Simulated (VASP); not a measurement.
Write the native input for VASP 6.6.1 that does the following.

```yaml
Task: single point
Functional: PBE
Potentials_or_basis: VASP PAW PBE potentials, release 64 (Tb, I, S)
Cutoff: 520 eV
k_mesh: 7 × 7 × 5
Occupations: fermi-dirac, width 0.05 eV
Spin: collinear spin, ferromagnetic start
Starting_moments: "[6.0, 0.0, 0.0] μB"
Further_INCAR_settings: ALGO = Normal; EDIFF = 1e-07; NBANDS = 27
```

The structure of TbSI lies in POSCAR:

```
TbSI
1.0
    4.5550324962      0.0000000000      0.0000000000
   -2.2775162481      3.9447738568      0.0000000000
    0.0000000000      0.0000000000      5.1159690000
Tb I S
1 1 1
Direct
   -0.0057030000     -0.0043150000      0.0104200000
    0.6624060000      0.3398780000      0.5039090000
    0.3323070000      0.6721900000     -0.0039740000
```

The cell comes from a database or a generator and needn't be the stable form of this composition.

The cell isn't the ideal one: atoms moved at random, drawn with an rms of 0.05 Å.

The input as run:

INCAR

```
  PREC = Accurate
  ENCUT = 520
  EDIFF = 1E-7
  ISMEAR = -1
  SIGMA = 0.05
  LREAL = F
  LASPH = T
  NELM = 100
  ALGO = Normal
  ISIF = 2
  LWAVE = F
  LCHARG = T
  ISPIN = 2
  MAGMOM = 6 0 0
  LORBIT = 11
  LMAXMIX = 6
  GGA = PE
  LELF = T
  LVHAR = T
  NBANDS = 27
```

KPOINTS

```
regular mesh
0
Gamma
  7 7 5
```

Potentials or basis: VASP PAW PBE potentials, release 64 (Tb, I, S).

The run is started by

```console
$ cat potpaw_PBE.64/Tb/POTCAR potpaw_PBE.64/I/POTCAR potpaw_PBE.64/S/POTCAR > POTCAR
$ mpirun -np 1 vasp_std > vasp.out
```

It gave:

* Pressure: 0.4 GPa
* Largest force: 0.292 eV/Å
* Band gap on the k mesh: none (metal or under the smearing width)
* Net moment: 5.99 μB per cell
* Site moments: Tb +5.71; I +0.03; S +0.04 μB
* Valence electrons inside the program's atomic spheres: Tb 16.23; I 4.29; S 3.81

Caveat: the magnetic or orbital state may not be the lowest; spin-orbit coupling is left out, which moves the levels of the heavy elements; without U or exact exchange the f levels are misplaced, which can close gaps and shift moments and volumes.

Run time: 19 min on 1 thread of Intel(R) Xeon(R) 6975P-C (Granite Rapids), with other jobs on the host, peak memory 0.67 GiB.
